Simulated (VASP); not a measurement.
Set up this calculation in VASP 6.6.1, as the native input.

```
Task                   : single point
Functional             : PBE
Potentials or basis    : VASP PAW PBE potentials, release 64 (Si)
Cutoff                 : 520 eV
k mesh                 : 7 × 7 × 1
Occupations            : gaussian, width 0.05 eV
Spin                   : no spin polarisation
Dipole correction      : no
Further INCAR settings : ALGO = Normal; EDIFF = 1e-06; NBANDS = 33
```

The structure of Si lies in POSCAR:

```
Si
1.0
    3.8677061083      0.0000000000      0.0000000000
    0.0000000000      3.8677061083      0.0000000000
    0.0000000000      0.0000000000     21.6744060839
Si
11
Direct
    0.0000000000      0.5000000000      0.1845494628
    0.0000000000      0.0000000000      0.2476395703
    0.5000000000      0.0000000000      0.3107296777
    0.5000000000      0.5000000000      0.3738197851
    0.0000000000      0.5000000000      0.4369098926
    0.0000000000      0.0000000000      0.5000000000
    0.5000000000      0.0000000000      0.5630901074
    0.5000000000      0.5000000000      0.6261802149
    0.0000000000      0.5000000000      0.6892703223
    0.0000000000      0.0000000000      0.7523604297
    0.5000000000      0.0000000000      0.8154505372
```

These files were run (other wordings do the same):

INCAR

```
  PREC = Accurate
  ENCUT = 520
  EDIFF = 1E-6
  ISMEAR = 0
  SIGMA = 0.05
  LREAL = F
  LASPH = T
  NELM = 60
  ALGO = Normal
  ISIF = 2
  LWAVE = F
  LCHARG = F
  GGA = PE
  NBANDS = 33
```

KPOINTS

```
regular mesh
0
Gamma
  7 7 1
```

Potentials or basis: VASP PAW PBE potentials, release 64 (Si).

Run with:

```bash
$ cat potpaw_PBE.64/Si/POTCAR > POTCAR
$ mpirun -np 1 vasp_std > vasp.out
```

Results of the run:

```yaml
Largest_force: 0.107 eV/Å
Band_gap_on_the_k_mesh: zero (band 22 reaches 2.50 eV, above the bottom of band 23 at 1.75 eV)
```

It took 3.6 min on 1 thread of Intel(R) Xeon(R) Platinum 8259CL CPU @ 2.50GHz (Skylake/Cascade Lake), with other jobs on the host, peak memory 0.39 GiB.
